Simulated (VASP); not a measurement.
# CaZn (I4/mmm) in VASP: further runs

CaZn is run at these levels: PBEsol; tasks: single point.

All numbers are computed with VASP 6.6.1; they aren't measurements. Logs are shortened: lines on timing, memory, paths and dates and some standing lists are left out, and cuts for length are marked.

### 1 The cell of the first run

It takes space group I4/mmm (No. 139, tetragonal). The conventional cell has a = 4.903 Å, b = 4.903 Å, c = 4.903 Å, α = 90.00°, β = 90.00°, γ = 90.00°. Ca (site symmetry 4/mmm) has 2 Zn at 2.45 Å within 3.2 Å. Within 3.2 Å of Zn (site symmetry 4/mmm) lie 2 Ca at 2.45 Å.

### 2 Single point, PBEsol

Input file INCAR:

```
PREC = Accurate
ENCUT = 520
EDIFF = 1E-6
ISMEAR = 0
SIGMA = 0.15
LREAL = False
LASPH = True
NELM = 80
ALGO = Fast
ISIF = 2
LWAVE = False
LCHARG = True
GGA = PS
LELF = True
LVHAR = True
NBANDS = 18
```

Input file KPOINTS:

```
regular mesh
0
Gamma
  14 14 14
```

Input file POSCAR:

```
CaZn
1.0
    0.0000000000      3.4671399002      2.4512679095
    3.4671399002      0.0000000000      2.4512679095
    3.4671399002      3.4671399002      0.0000000000
Ca Zn
1 1
Direct
    0.0000000000      0.0000000000      0.0000000000
    0.5000000000      0.5000000000      0.5000000000
```

Potentials or basis: VASP PAW PBE potentials, release 64 (Ca_sv, Zn).

On the command line:

```bash
$ cat potpaw_PBE.64/Ca_sv/POTCAR potpaw_PBE.64/Zn/POTCAR > POTCAR
$ mpirun -np 1 vasp_std > vasp.out
```

OUTCAR:

```text
PREC = Accurate
   ENCUT = 520
   EDIFF = 1E-6
   ISMEAR = 0
   LREAL = False
   LASPH = True
   NELM = 80
   ISIF = 2
   GGA = PS

 ion  position               nearest neighbor table
   1  0.000  0.000  0.000-   2 2.45   2 2.45
   2  0.500  0.500  0.500-   1 2.45   1 2.45

  LATTYP: Found a body centered tetragonal cell.
 ALAT       =     4.9032762695
 C/A-ratio  =     0.9998489886

  Lattice vectors:

 A1 = (   0.0000000000,  -3.4671399002,  -2.4512679095)
 A2 = (   0.0000000000,   3.4671399002,  -2.4512679095)
 A3 = (   3.4671399002,   0.0000000000,   2.4512679095)

Analysis of symmetry for initial positions (statically):
=====================================================================
 Subroutine PRICEL returns:
 Original cell was already a primitive cell.

 Routine SETGRP: Setting up the symmetry group for a
 body centered tetragonal supercell.

 Subroutine GETGRP returns: Found 16 space group operations
 (whereof 16 operations were pure point group operations)
 out of a pool of 16 trial point group operations.

The static configuration has the point symmetry D_4h.

Analysis of symmetry for dynamics (positions and initial velocities):
=====================================================================
 Subroutine PRICEL returns:
 Original cell was already a primitive cell.

 Routine SETGRP: Setting up the symmetry group for a
 body centered tetragonal supercell.

 Subroutine GETGRP returns: Found 16 space group operations
 (whereof 16 operations were pure point group operations)
 out of a pool of 16 trial point group operations.

The dynamic configuration has the point symmetry D_4h.

 Subroutine INISYM returns: Found 16 space group operations
 (whereof 16 operations are pure point group operations),
 and found     1 'primitive' translations

----------------------------------------------------------------------------------------

                                     Primitive cell

  volume of cell :      58.9337

  direct lattice vectors                    reciprocal lattice vectors
     0.000000000  3.467139900  2.451267909    -0.144211083  0.144211083  0.203976072
     3.467139900  0.000000000  2.451267909     0.144211083 -0.144211083  0.203976072
     3.467139900  3.467139900  0.000000000     0.144211083  0.144211083 -0.203976072

  length of vectors
     4.246148072  4.246148072  4.903276270     0.288443948  0.288443948  0.288443948

  position of ions in fractional coordinates (direct lattice)
     0.000000000  0.000000000  0.000000000
     0.500000000  0.500000000  0.500000000

  ion indices of the primitive-cell ions
   primitive index   ion index
                 1           1
                 2           2

----------------------------------------------------------------------------------------

 KPOINTS: regular mesh

Automatic generation of k-mesh.
 Grid dimensions read from file:
 generate k-points for:   14   14   14

 Generating k-lattice:

  Cartesian coordinates                     Fractional coordinates (reciprocal lattice)
    -0.010300792  0.010300792  0.014569719     0.071428571  0.000000000  0.000000000
     0.010300792 -0.010300792  0.014569719     0.000000000  0.071428571  0.000000000
     0.010300792  0.010300792 -0.014569719    -0.000000000 -0.000000000  0.071428571

  Length of vectors
     0.020603139  0.020603139  0.020603139

  Shift w.r.t. Gamma in fractional coordinates (k-lattice)
     0.000000000  0.000000000  0.000000000

 Subroutine IBZKPT returns following result:
 ===========================================

 Found    244 irreducible k-points:

 Following reciprocal coordinates:
            Coordinates               Weight
  0.000000  0.000000  0.000000      1.000000
  0.071429  0.000000  0.000000      8.000000
  0.142857 -0.000000  0.000000      8.000000
  0.214286  0.000000  0.000000      8.000000
  0.285714  0.000000  0.000000      8.000000
  0.357143  0.000000  0.000000      8.000000
[... 16 lines left out ...]
  0.214286  0.142857  0.000000      8.000000
  0.285714  0.142857  0.000000      8.000000
 [... further k-points ...]
   k-points           NKPTS =    244   k-points in BZ     NKDIM =    244   number of bands    NBANDS=     18
   number of dos      NEDOS =    301   number of ions     NIONS =      2
   total plane-waves  NPLWV =  36864
   dimension x,y,z NGX =    32 NGY =   32 NGZ =   36
   dimension x,y,z NGXF=    64 NGYF=   64 NGZF=   72
   ions per type =               1   1
   NGX,Y,Z   is equivalent  to a cutoff of  12.53, 12.53, 12.21 a.u.
   NGXF,Y,Z  is equivalent  to a cutoff of  25.06, 25.06, 24.41 a.u.
 SYSTEM =  unknown system
   PREC   = accura    normal or accurate (medium, high low for compatibility)
   ISTART =      0    job   : 0-new  1-cont  2-samecut
   ICHARG =      2    charge: 1-file 2-atom 10-const
   ISPIN  =      1    spin polarized calculation?
   LNONCOLLINEAR =      F non collinear calculations
   LSORBIT =      F    spin-orbit coupling
   LASPH  =      T    aspherical Exc in radial PAW
   ENCUT  =  520.0 eV  38.22 Ry    6.18 a.u.   7.90  7.90  9.12*2*pi/ulx,y,z
   NELM   =     80;   NELMIN=  2; NELMDL= -5     # of ELM steps
   EDIFF  = 0.1E-05   stopping-criterion for ELM
   LREAL  =      F    real-space projection
   EDIFFG = 0.1E-04   stopping-criterion for IOM
   NSW    =      0    number of steps for IOM
   IBRION =     -1    ionic relax: 0-MD 1-quasi-New 2-CG
   NFREE  =      0    steps in history (QN), initial steepest desc. (CG)
   ISIF   =      2    stress and relaxation
   ISYM   =      2    0-nonsym 1-usesym 2-fastsym
   POTIM  = 0.5000    time-step for ionic-motion
   TEBEG  =    0.0;   TEEND  =   0.0 temperature during run
   PSTRESS=    0.0 pullay stress
   NELECT =      22.0000    total number of electrons
   NUPDOWN=      -1.0000    fix difference up-down
   EMIN   =  10.00;   EMAX   =-10.00  energy-range for DOS
   EFERMI =   0.00;   METHOD = LEGACY
   ISMEAR =     0;   SIGMA  =   0.15  broadening in eV -4-tet -1-fermi 0-gaus
   EFERMI_NEDOS =   21; number of points for ismear=-14 and -15
   IALGO  =     68    algorithm
   IMIX   =      4    mixing-type and parameters
     AMIX     =   0.40;   BMIX     =  1.00
     AMIX_MAG =   1.60;   BMIX_MAG =  1.00
  volume/ion in A,a.u.               =      29.47       198.85
  Fermi-wavevector in a.u.,A,eV,Ry     =   1.178767  2.227546 18.905174  1.389491
  Thomas-Fermi vector in A             =   2.315090
   LORBIT       =      0    0 simple, 1 ext, 2 COOP (PROOUT), +10 PAW based schemes
   GGA     = PS    functional components
   LHFCALC =     F    Hartree Fock is set to
   AEXX    =    0.0000 exact exchange contribution
   IVDW    =     0    specifies the selected vdW correction
   LEPSILON=     F    determine dielectric tensor
   LRPA    =     F    only Hartree local field effects (RPA)
 non-spin polarized calculation
 RMM-DIIS sequential band-by-band and
 Gauss-broadening in eV      SIGMA  =   0.15
  energy-cutoff  :      520.00
  volume of cell :       58.93
 maximum number of plane-waves:      1638
   NGX = 15   NGY = 15   NGZ = 19

 number of electron      21.9999984 magnetization

 Free energy of the ion-electron system (eV)
  ---------------------------------------------------
  ext. energy  EPLUGINS =         0.00000000
  ---------------------------------------------------
  free energy    TOTEN  =        -2.40505249 eV

  energy without entropy =       -2.39072725  energy(sigma->0) =       -2.39788987

 E-fermi :   1.5431     XC(G=0):  -8.7055

 val. band max:        1.5405686869   @ k =   0.5000   0.2143   0.1429
 cond. band min:       1.5542378470   @ k =  -0.4286   0.4286   0.0000
 fundamental gap:      0.0136691601
 Fermi energy:         1.5431378765

 k-point     1 :       0.0000    0.0000    0.0000
  band No.  band energies     occupation
      1     -39.7678      2.00000
      2     -21.0870      2.00000
      3     -20.7806      2.00000
      4     -20.7806      2.00000
      5      -6.4766      2.00000
      6      -6.2599      2.00000
[... 10 lines left out ...]
     17       6.0186      0.00000
     18       6.7882      0.00000

 k-point     2 :       0.0714    0.0000    0.0000
  band No.  band energies     occupation
      1     -39.7676      2.00000
      2     -21.0906      2.00000
      3     -20.7819      2.00000
      4     -20.7816      2.00000
      5      -6.4624      2.00000
      6      -6.2561      2.00000
[... 10 lines left out ...]
     17       6.2915      0.00000
     18       6.6021      0.00000

 k-point     3 :       0.1429   -0.0000    0.0000
  band No.  band energies     occupation
      1     -39.7668      2.00000
      2     -21.1008      2.00000
      3     -20.7857      2.00000
      4     -20.7845      2.00000
      5      -6.4234      2.00000
      6      -6.2454      2.00000
[... 10 lines left out ...]
     17       6.8925      0.00000
     18       7.0711      0.00000

 k-point     4 :       0.2143    0.0000    0.0000
  band No.  band energies     occupation
      1     -39.7656      2.00000
      2     -21.1157      2.00000
      3     -20.7909      2.00000
      4     -20.7885      2.00000
      5      -6.3686      2.00000
      6      -6.2299      2.00000
[... 375 lines left out ...]
      4     -20.7887      2.00000
      5      -6.3114      2.00000
      6      -6.2168      2.00000
[... 10 lines left out ...]
     17       7.5137      0.00000
     18       7.5137      0.00000

 k-point    23 :       0.2143    0.1429    0.0000
  band No.  band energies     occupation
      1     -39.7641      2.00000
      2     -21.1418      2.00000
      3     -20.7931      2.00000
      4     -20.7929      2.00000
      5      -6.2610      2.00000
      6      -6.1999      2.00000
[... 10 lines left out ...]
     17       7.8067      0.00000
     18       7.8374      0.00000

 k-point    24 :       0.2857    0.1429    0.0000
  band No.  band energies     occupation
      1     -39.7630      2.00000
      2     -21.1537      2.00000
      3     -20.7982      2.00000
      4     -20.7973      2.00000
      5      -6.2269      2.00000
      6      -6.1857      2.00000
[... 10 lines left out ...]
     17       7.7542      0.00000
     18       7.7556      0.00000

 [... further k-points ...]

------------------------ aborting loop because EDIFF is reached ----------------------------------------

  FORCE on cell =-STRESS in cart. coord.  units (eV):
  Direction    XX          YY          ZZ          XY          YZ          ZX
  --------------------------------------------------------------------------------------
  -------------------------------------------------------------------------------------
  Total       -2.5055620     -2.5055620     10.0294048      0.0000000      0.0000000      0.0000000
  in kB      -68.1164851    -68.1164851    272.6605064      0.0000000      0.0000000      0.0000000
  external PRESSURE =      45.4758454 kB  Pullay stress =       0.0000000 kB

 VOLUME and BASIS-vectors are now :
 -----------------------------------------------------------------------------
  energy-cutoff  :      520.00
  volume of cell :       58.93
      direct lattice vectors                 reciprocal lattice vectors
     0.000000000  3.467139900  2.451267909    -0.144211083  0.144211083  0.203976072
     3.467139900  0.000000000  2.451267909     0.144211083 -0.144211083  0.203976072
     3.467139900  3.467139900  0.000000000     0.144211083  0.144211083 -0.203976072

 POSITION                                       TOTAL-FORCE (eV/Angst)
 -----------------------------------------------------------------------------------
      0.00000      0.00000      0.00000         0.000000      0.000000      0.000000
      3.46714      3.46714      2.45127         0.000000      0.000000     -0.000000
 -----------------------------------------------------------------------------------
    total drift:                                0.000000     -0.000000      0.000000

  FREE ENERGIE OF THE ION-ELECTRON SYSTEM (eV)
  ---------------------------------------------------
  free  energy   TOTEN  =        -2.4050524939 eV

  energy  without entropy=       -2.3907272512  energy(sigma->0) =       -2.39788987
```

Run time: 11 min. Hardware: 1 thread of Oxide Virtual Turin-like, shared host; peak memory 0.37 GiB.

What came out:

| Property | Result |
| --- | --- |
| Free energy | -2.4051 eV |
| Pressure | 4.5 GPa |
| Band gap on the k mesh | zero (bands 11 and 12 overlap by 3.04 eV) |

Levels at points of the mesh, in eV from the Fermi level:
| k point | band 7 | band 8 | band 9 | band 10 | band 11 | band 12 | band 13 | band 14 | band 15 | band 16 |
| --- | --- | --- | --- | --- | --- | --- | --- | --- | --- | --- |
| (0.00, 0.00, 0.00) | -7.80 | -7.49 | -7.41 | -5.92 | 2.33 | 2.36 | 2.36 | 2.52 | 3.58 | 4.48 |
| (0.50, 0.00, 0.00) | -7.72 | -7.44 | -7.42 | -3.43 | -1.86 | 0.37 | 0.94 | 3.46 | 4.10 | 4.17 |
| (0.50, 0.50, 0.00) | -7.73 | -7.47 | -7.42 | -3.40 | 0.76 | 0.76 | 0.88 | 1.05 | 3.85 | 3.85 |
| (0.50, 0.00, 0.50) | -7.72 | -7.47 | -7.41 | -4.20 | -1.38 | 1.65 | 2.77 | 3.21 | 3.68 | 3.78 |

Caveat: the stress differs along the axes, from -7 to 27 GPa; the PAW data sets were made with another functional, which shifts forces and pressure a little.

### 3 Single point, PBEsol

Input file INCAR:

```
  PREC = Accurate
  ENCUT = 520
  EDIFF = 1E-6
  ISMEAR = 0
  SIGMA = 0.15
  LREAL = False
  LASPH = True
  NELM = 100
  ALGO = Fast
  ISIF = 2
  LWAVE = False
  LCHARG = False
  GGA = PS
  NBANDS = 18
```

Input file KPOINTS:

```
Automatic mesh
0
Gamma
  14 14 14
```

Input file POSCAR:

```
CaZn
1.0
    0.0000000000      2.7518707625      3.8911452581
    2.7518707625      0.0000000000      3.8911452581
    2.7518707625      2.7518707625      0.0000000000
Ca Zn
1 1
Direct
    0.0000000000      0.0000000000      0.0000000000
    0.5000000000      0.5000000000      0.5000000000
```

Potentials or basis: VASP PAW PBE potentials, release 64 (Ca_sv, Zn).

On the command line:

```bash
$ cat potpaw_PBE.64/Ca_sv/POTCAR potpaw_PBE.64/Zn/POTCAR > POTCAR
$ mpirun -np 1 vasp_std > vasp.out
```

Run time: 9.3 min. Hardware: 1 thread of Oxide Virtual Turin-like, shared host; peak memory 0.37 GiB.

Results (log left out):

* Free energy: -2.9002 eV
* Pressure: 4.3 GPa
* Band gap on the k mesh: zero (bands 11 and 12 overlap by 2.53 eV)

Stress tensor (GPa, compression positive):
```
10.06  0.00  0.00
 0.00 10.06  0.00
 0.00  0.00 -7.10
```

Levels at points of the mesh, in eV from the Fermi level:
| k point | band 7 | band 8 | band 9 | band 10 | band 11 | band 12 | band 13 | band 14 | band 15 | band 16 |
| --- | --- | --- | --- | --- | --- | --- | --- | --- | --- | --- |
| (0.00, 0.00, 0.00) | -7.48 | -7.40 | -7.40 | -6.00 | 1.69 | 1.75 | 3.28 | 3.28 | 3.42 | 3.92 |
| (0.50, 0.00, 0.00) | -7.42 | -7.38 | -7.36 | -3.58 | -2.03 | 0.29 | 1.25 | 3.73 | 3.87 | 3.93 |
| (0.50, 0.50, 0.00) | -7.48 | -7.38 | -7.38 | -4.83 | -1.63 | 1.29 | 3.80 | 3.80 | 4.01 | 4.10 |
| (0.50, 0.00, 0.50) | -7.45 | -7.41 | -7.39 | -3.52 | -0.25 | 1.10 | 1.33 | 2.46 | 3.25 | 3.33 |

Caveat: the stress differs along the axes, from -7 to 10 GPa; the PAW data sets were made with another functional, which shifts forces and pressure a little.

### 4 Single point, PBEsol

Input file INCAR:

```
SYSTEM = CaZn
PREC = Accurate
ENCUT = 520
EDIFF = 1E-7
ISMEAR = 0
SIGMA = 0.15
LREAL = .FALSE.
LASPH = .TRUE.
NELM = 80
ALGO = Fast
ISIF = 2
LWAVE = .FALSE.
LCHARG = .FALSE.
GGA = PS
NBANDS = 18
```

Input file KPOINTS:

```
regular mesh
0
G
  14 14 14
  0 0 0
```

Input file POSCAR:

```
CaZn
1.0
    0.0000000000      3.2606550909      2.7715568272
    3.2606550909      0.0000000000      2.7715568272
    3.2606550909      3.2606550909      0.0000000000
Ca Zn
1 1
Direct
    0.0000000000      0.0000000000      0.0000000000
    0.5000000000      0.5000000000      0.5000000000
```

On the command line:

```bash
$ cat potpaw_PBE.64/Ca_sv/POTCAR potpaw_PBE.64/Zn/POTCAR > POTCAR
$ mpirun -np 1 vasp_std > vasp.out
```

It took 11 min on 1 thread of Oxide Virtual Turin-like, shared host; peak memory 0.37 GiB.

Results (log left out):

| Quantity | Value |
| --- | --- |
| Free energy | -3.4438 eV |
| Pressure | -0.2 GPa |
| Band gap on the k mesh | zero (bands 11 and 12 overlap by 3.02 eV) |

Stress tensor (GPa, compression positive):
```
-4.65  0.00  0.00
 0.00 -4.65  0.00
 0.00  0.00  8.80
```

Levels at points of the mesh, in eV from the Fermi level:
```
           k point  band 8  band 9  band 10  band 11  band 12  band 13  band 14  band 15
(0.00, 0.00, 0.00)   -7.23   -7.17    -5.97     2.32     2.32     2.89     3.01     3.09
(0.50, 0.00, 0.00)   -7.19   -7.17    -3.66    -2.06     0.78     1.12     3.62     3.99
(0.50, 0.50, 0.00)   -7.22   -7.19    -3.40    -0.30     0.97     1.35     1.35     3.88
(0.50, 0.00, 0.50)   -7.22   -7.15    -3.91    -1.25     1.24     2.28     2.75     3.38
```

Caveat: the stress differs along the axes, from -5 to 9 GPa; the PAW data sets were made with another functional, which shifts forces and pressure a little.

### 5 Summary

```csv
cell,further INCAR settings,gap on the mesh (eV),pressure (GPa)
"a = 4.246, b = 4.246, c = 4.903 Å, angles 54.7, 54.7, 70.5°, 2 atoms",ALGO = Fast; EDIFF = 1e-06; NBANDS = 18,none,4.5
"a = 4.766, b = 4.766, c = 3.892 Å, angles 65.9, 65.9, 48.2°, 2 atoms",ALGO = Fast; EDIFF = 1e-06; NBANDS = 18,none,4.3
"a = 4.279, b = 4.279, c = 4.611 Å, angles 57.4, 57.4, 65.2°, 2 atoms",ALGO = Fast; EDIFF = 1e-07; NBANDS = 18,none,-0.2
```

Alike in all rows: task single point; level PBEsol; potentials or basis VASP PAW PBE potentials, release 64 (Ca_sv, Zn); no spin polarisation; k mesh 14 × 14 × 14; cutoff (eV) 520; smearing gaussian 0.15 eV.

Caveats: the PAW data sets were made with another functional, which shifts forces and pressure a little; the stress differs along the axes, from -7 to 27 GPa (at least some runs); the stress differs along the axes, from -7 to 10 GPa (at least some runs); the stress differs along the axes, from -5 to 9 GPa (at least some runs).

Absolute energies hang on the potentials; compare differences alone.
